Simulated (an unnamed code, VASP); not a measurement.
# Si2Ni: VASP beside the unnamed code, part 2 of 2

Wanted: the spread between two codes on one cell, functional and k mesh. The cell is taken from a series of runs on this material, whose earlier steps may have relaxed, scaled, displaced or heated it; both programs get it as it stands.

VASP 6.6.1 and the unnamed code.

So far: Set-up; VASP: zone-centre phonons, PBEsol.

**3. The unnamed code: zone-centre phonons, PBEsol**

Level of this step: the unnamed code beside VASP: Kohn-Sham DFT, plane waves, PBEsol (unnamed code).

The unnamed code runs on its PAW soft_1 files.

The same cell, functional, mesh and smearing now go to the unnamed code, which takes its cutoff from its data sets.

File input.yaml:

```yaml
crystal:
  lattice:
    - [0.0540277607, 2.7485576896, 2.6205598814]
    - [2.7485576896, 0.0540277607, 2.6205598814]
    - [2.8025854503, 2.8025854503, 0.0]
  atoms:
    - { symbol: Si, position: [0.2456192073, 0.2456192073, 0.2543807927] }
    - { symbol: Si, position: [0.7543807927, 0.7543807927, 0.7456192073] }
    - { symbol: Ni, position: [0.0, 0.0, 0.0] }
kpoints:
  mp_grid: { grid: [16, 16, 16] }
hamiltonian:
  xc: pbesol
  pseudopotentials: { kind: paw, paw: { folder: soft_1 }, xc_functional: pbe }
scf:
  occupations: { method: methfessel_paxton, width: 0.2 }
output:
  eigenvalues: true
phonons:
  method: dfpt
```

The run is started by

```
> dft run input.yaml --threads 4 --pin off --max-ram 10240MiB --backend cpu --events-out ev --progress --plain --runs-dir out
```

Numbers of over 12 decimals in the logs are rounded to 6 here.

The program printed:

```text
zone centre: on kpoints.mp_grid the ground state, and the responses unless they are solved on pairs of k-points, stand on 1098 of the mesh's 4096 k-points, reduced under 2 symmetry operations, with k and −k counted as one. Each operation leaves every solved displacement unchanged or reverses it
Engine: dft, aarch64-unknown-linux-gnu
Pseudopotentials: kind: paw
Pseudopotential: Si, paw, valence charge 4, recommended cutoff 420 eV (normal), soft_1/Si.paw
Pseudopotential: Ni, paw, valence charge 18, recommended cutoff 420 eV (normal), soft_1/Ni.paw
Functional definition: PBEsol
  exchange = pbesol_x
  correlation = pbesol_c
Crystal: 3 atoms, lattice volume = 39.579 Å³
Basis set: ecut = 420 eV, 781 PW (Γ), exchange–correlation on 54×54×54 points (8 copies of the dense FFT grid, shifted against one another)
Bands: 17, of which v1, the nominal top of the filled ones, is band 13 counted from 1 (12 counted from 0)
Symmetry: 8 space group operations
k-points: 1098 of 4096 (irreducible under 2 space group operations, time reversal used)
Non-local potential: Si, projectors of the file, l = 0: 2, l = 1: 2, l = 2: 1
Non-local potential: Ni, projectors of the file, l = 0: 3, l = 1: 2, l = 2: 3, l = 3: 1
PAW form: soft (Blöchl's): semilocal exchange-correlation on the pseudo side does not see the compensation charge
PAW frozen core: Si, regenerated for the run's functional, and the local potential with it (the file was generated under x = pbe(κ = 0.804, μ = 0.219515), c = pbe(β = 0.066725))
PAW frozen core: Ni, regenerated for the run's functional, and the local potential with it (the file was generated under x = pbe(κ = 0.804, μ = 0.219515), c = pbe(β = 0.066725))
PAW one-centre angular grid: Si, 110 points (default); XC on 64 Gauss nodes
PAW one-centre angular grid: Ni, 590 points (default); XC on 64 Gauss nodes
Initial density: superposition of atomic densities (chi_scale 0.1, normalization cell, long waves kept (reshape's long-wave potential 0.00 eV rms))
Initial wavefunctions: pseudopotential atomic-orbital guess
Functional: x = pbesol(κ = 0.804, μ = 0.123457), c = pbesol(β = 0.046)
SCF iter   1: F=—  HF=-7050.164481 eV  |F-HF|=—  |Δ(HF+E_count)|=         —  Δρ=8.59e-2  dr2=3.85e0  ethr=3.10e-3  ⟨swp⟩=5.3  Hψ=95148  notcnv=0
preconditioner: auto → Kerker (q_TF=auto, 2.544 Å⁻¹)  [metal: Δε(μ)=0.006 eV  Ē_g=8.805 eV  σ=0.200 eV  W_gap=0.03  n_scr=14 (ndim 8)  ℏωp=25.0 eV  f_vac=0.000  D(μ)=0.81/eV (n_scr^D=0)]
SCF iter   2: F=—  HF=-7049.645585 eV  |F-HF|=—  |Δ(HF+E_count)|=   5.19e-1  S|Δr|=    0.00e0  Δρ=3.88e-2  dr2=1.07e0  ethr=3.10e-3  ⟨swp⟩=2.5  Hψ=34339  notcnv=0  defer=22
SCF iter   3: F=—  HF=-7049.337682 eV  |F-HF|=—  |Δ(HF+E_count)|=   3.08e-1  S|Δr|=    0.00e0  Δρ=2.33e-2  dr2=2.34e-1  ethr=3.10e-3  ⟨swp⟩=2.9  Hψ=36147  notcnv=0  defer=22
SCF iter   4: F=—  HF=-7049.302077 eV  |F-HF|=—  |Δ(HF+E_count)|=   3.56e-2  S|Δr|=    0.00e0  Δρ=9.87e-3  dr2=2.85e-2  ethr=8.99e-4  ⟨swp⟩=2.0  Hψ=31016  notcnv=0  defer=18
SCF iter   5: F=—  HF=-7049.301589 eV  |F-HF|=—  |Δ(HF+E_count)|=   4.88e-4  S|Δr|=    0.00e0  Δρ=4.88e-3  dr2=8.52e-3  ethr=1.09e-4  ⟨swp⟩=2.3  Hψ=25962  notcnv=0  defer=12
SCF iter   6: F=—  HF=-7049.301106 eV  |F-HF|=—  |Δ(HF+E_count)|=   4.82e-4  S|Δr|=    0.00e0  Δρ=2.39e-3  dr2=2.17e-3  ethr=3.28e-5  ⟨swp⟩=1.0  Hψ=18653  notcnv=0  defer=12
SCF iter   7: F=—  HF=-7049.300892 eV  |F-HF|=—  |Δ(HF+E_count)|=   2.14e-4  S|Δr|=    0.00e0  Δρ=3.83e-4  dr2=6.07e-5  ethr=8.36e-6  ⟨swp⟩=1.0  Hψ=18734  notcnv=0  defer=12
SCF iter   8: F=—  HF=-7049.300891 eV  |F-HF|=—  |Δ(HF+E_count)|=   2.95e-7  S|Δr|=    0.00e0  Δρ=3.15e-5  dr2=4.62e-7  ethr=2.33e-7  ⟨swp⟩=2.4  Hψ=27666  notcnv=0  defer=12
SCF iter   9: F=—  HF=-7049.300906 eV  |F-HF|=—  |Δ(HF+E_count)|=   1.50e-5  S|Δr|=    0.00e0  Δρ=6.53e-6  dr2=1.20e-8  ethr=1.78e-9  ⟨swp⟩=2.1  Hψ=29451  notcnv=0  defer=12
SCF iter  10: F=—  HF=-7049.300906 eV  |F-HF|=—  |Δ(HF+E_count)|=  4.84e-10  S|Δr|=    0.00e0  Δρ=1.03e-6  dr2=2.65e-10  ethr=4.62e-11  ⟨swp⟩=2.5  Hψ=31352  notcnv=0  defer=12
SCF iter  11: F=—  HF=-7049.300906 eV  |F-HF|=—  |Δ(HF+E_count)|=  2.09e-10  S|Δr|=    0.00e0  Δρ=3.92e-7  dr2=5.47e-11  ethr=1.02e-12  ⟨swp⟩=2.0  Hψ=28728  notcnv=0  defer=12
SCF iter  12: F=-7049.300906 eV  HF=-7049.300906 eV  |F-HF|=1.82e-12  |Δ(HF+E_count)|=  3.64e-12  S|Δr|=    0.00e0  Δρ=6.50e-8  dr2=1.37e-12  ethr=1.00e-12  ⟨swp⟩=4.7  Hψ=86641  notcnv=0
SCF 1 converged in 12 iterations: F = -7049.300906 eV  dr2 = 1.37e-12
  greatest PAW one-centre occupation: 1.000 electrons in one spin orbital (limit 2), on the Ni atom at site 2 (counted from 0), in its partial waves of l = 1
DFPT response loops at Γ: preconditioner auto → Kerker (q_TF=auto, 2.544 Å⁻¹) (partly filled bands, converged f_vac=0.000); β = 1.00, the filter's whole step (`scf.mixing.beta` (0.50) is not read by the response loops under this deck's `scf.mixing.preconditioner`; to damp them name `kerker` or `kerker_dos`, under which they read `scf.mixing.beta`, and type it under 1.00, their step now; both keys bind the ground state too); Broyden in place of MSR1
SCF converged after 12 iterations
Stability not checked: this state was not tested for a lower state beside it, because cold or Methfessel-Paxton smearing, or corrected tetrahedra, fill the levels in a way that the test cannot read (fill_not_monotonic; see scf.lower_state_search)
Free energy (F): -7049.300906 eV
Harris-Foulkes:  -7049.300906 eV  (|F-HF|=1.82e-12)
Internal energy: -7049.300079 eV  (E = F + TS)
E sigma→0 (E₀):  -7049.300700 eV
Entropy (-TS):   -0.000827 eV (-0.276 meV/atom)
Fermi energy:    13.032288 eV
--- Per-component energies (eV) ---
  E_band       = -348.102551
  E_kinetic    = 429.258844
  E_local      = -4208.279859  (includes V_loc(G=0)·N_el)
  E_nonlocal   = -75.341108
  E_hartree    = 2173.866479
  E_xc         = -228.203891
  E_vxc        = -246.645514  (∫ρ·V_xc dr)
  E_paw        = -2614.278247  (= ΣΔE_a)
  E_vpaw       = -594.828884  (= ΣTr[D̂ρ^β])
  E_aug_tail   = 0.000934  (compensation charges beyond the density's cutoff)
  E_ewald      = -2526.583643
  E_core_change = 0.260411  (= ΣΔE_core)
  E_smearing   = -0.000827  (= −TS)
  E_closure    = 0.000000  (closes the sum)
  Σ components = -7049.300906   (vs F -7049.300906, Δ=0.00e0)
--- Band table (eV; the first three rows and the last of 1098) ---
  k-point 0: bands = [... 9 lower, 9.6294, 12.7198, 14.3545, 14.7981, 14.8093, 15.1993, 15.4588, 15.7016]
  k-point 1: bands = [... 9 lower, 9.6179, 12.6034, 13.7559, 14.4293, 14.7229, 15.5510, 15.8919, 16.1537]
  k-point 2: bands = [... 9 lower, 9.5881, 11.9987, 13.4906, 14.0720, 14.1544, 16.0170, 16.0508, 16.9402]
  k-point 1097: bands = [... 9 lower, 9.4265, 9.5419, 9.7093, 9.9665, 12.4207, 14.2966, 20.9211, 21.1668]
--- Phonons (Γ-DFPT): 4 representative perturbations + reference, on 1098 of 4096 k-points (Σ response iterations 16) ---
  k mesh reduced under 2 symmetry operations, with k and −k counted as one. Each operation leaves every solved displacement unchanged or reverses it
  ASR residual: 6.123e-5 → 0.000e0 eV/Å²; symmetrization residual: 2.559e-6 eV/Å²
  ASR residual per site (eV/Å²): 6.15e-6 6.15e-6 6.12e-5
  Γ frequencies (cm⁻¹): 0.00 0.00 0.00 282.22 283.38 299.40 322.24 323.90 362.90
  non-analytic LO–TO correction: not included (Born effective charges unavailable; polar crystals: no LO–TO splitting at Γ)
```

Elapsed: 87 s, on 4 threads of Arm Neoverse V2, shared host; peak memory 2.3 GiB.

**4. Comparison**

Known differences besides the potentials themselves: the data sets hold 26 valence electrons in the unnamed code (on its PAW soft_1 files) and 18 in VASP; the cutoff is 420 eV in the unnamed code and 600 eV in VASP; the unnamed code makes its cores anew for this functional, VASP keeps those of its PBE data sets. Total energies have different zeros and are not compared.

Compared:

```tsv
quantity	unnamed code	VASP	difference
optical mode 1 (cm⁻¹)	282.2	282.1	+0.04 %
optical mode 2 (cm⁻¹)	283.4	284.3	-0.33 %
optical mode 3 (cm⁻¹)	299.4	299.9	-0.17 %
optical mode 4 (cm⁻¹)	322.2	321.9	+0.11 %
optical mode 5 (cm⁻¹)	323.9	324.6	-0.23 %
optical mode 6 (cm⁻¹)	362.9	363.3	-0.11 %
```

Modes are paired by rising frequency, not by their patterns, so a pair may set unlike modes beside each other; they are those without the splitting of longitudinal modes.

**5. Summary of results**

| Item | Value |
| --- | --- |
| r.m.s. difference of the optical zone-centre modes, each program's sorted by frequency (zone-centre phonons, PBEsol) | 0.57 cm⁻¹ |

The r.m.s. difference of the optical zone-centre modes, each program's sorted by frequency is 0.57 cm⁻¹ (zone-centre phonons, PBEsol). The data sets hold unlike numbers of valence electrons (26 in the unnamed code and 18 in VASP), so part of the differences may come from the potentials. How closely two codes agree says nothing of how well the functional describes the real material.

[Lines on the potential files, build, host, timing and source positions are cut from VASP's logs without a mark.]

[Logs are printed without paths, hosts, clocks, repeated set-up lines and the standing remarks that a program may print on its own settings, such as how far it seeks lower states.]

[Hosts, paths, dates, database ids (printed as entryN), source tags and the programs' standing remarks are cut or masked in the printed files.]

[VASP runs that did not converge can be left out without a line of their own.]
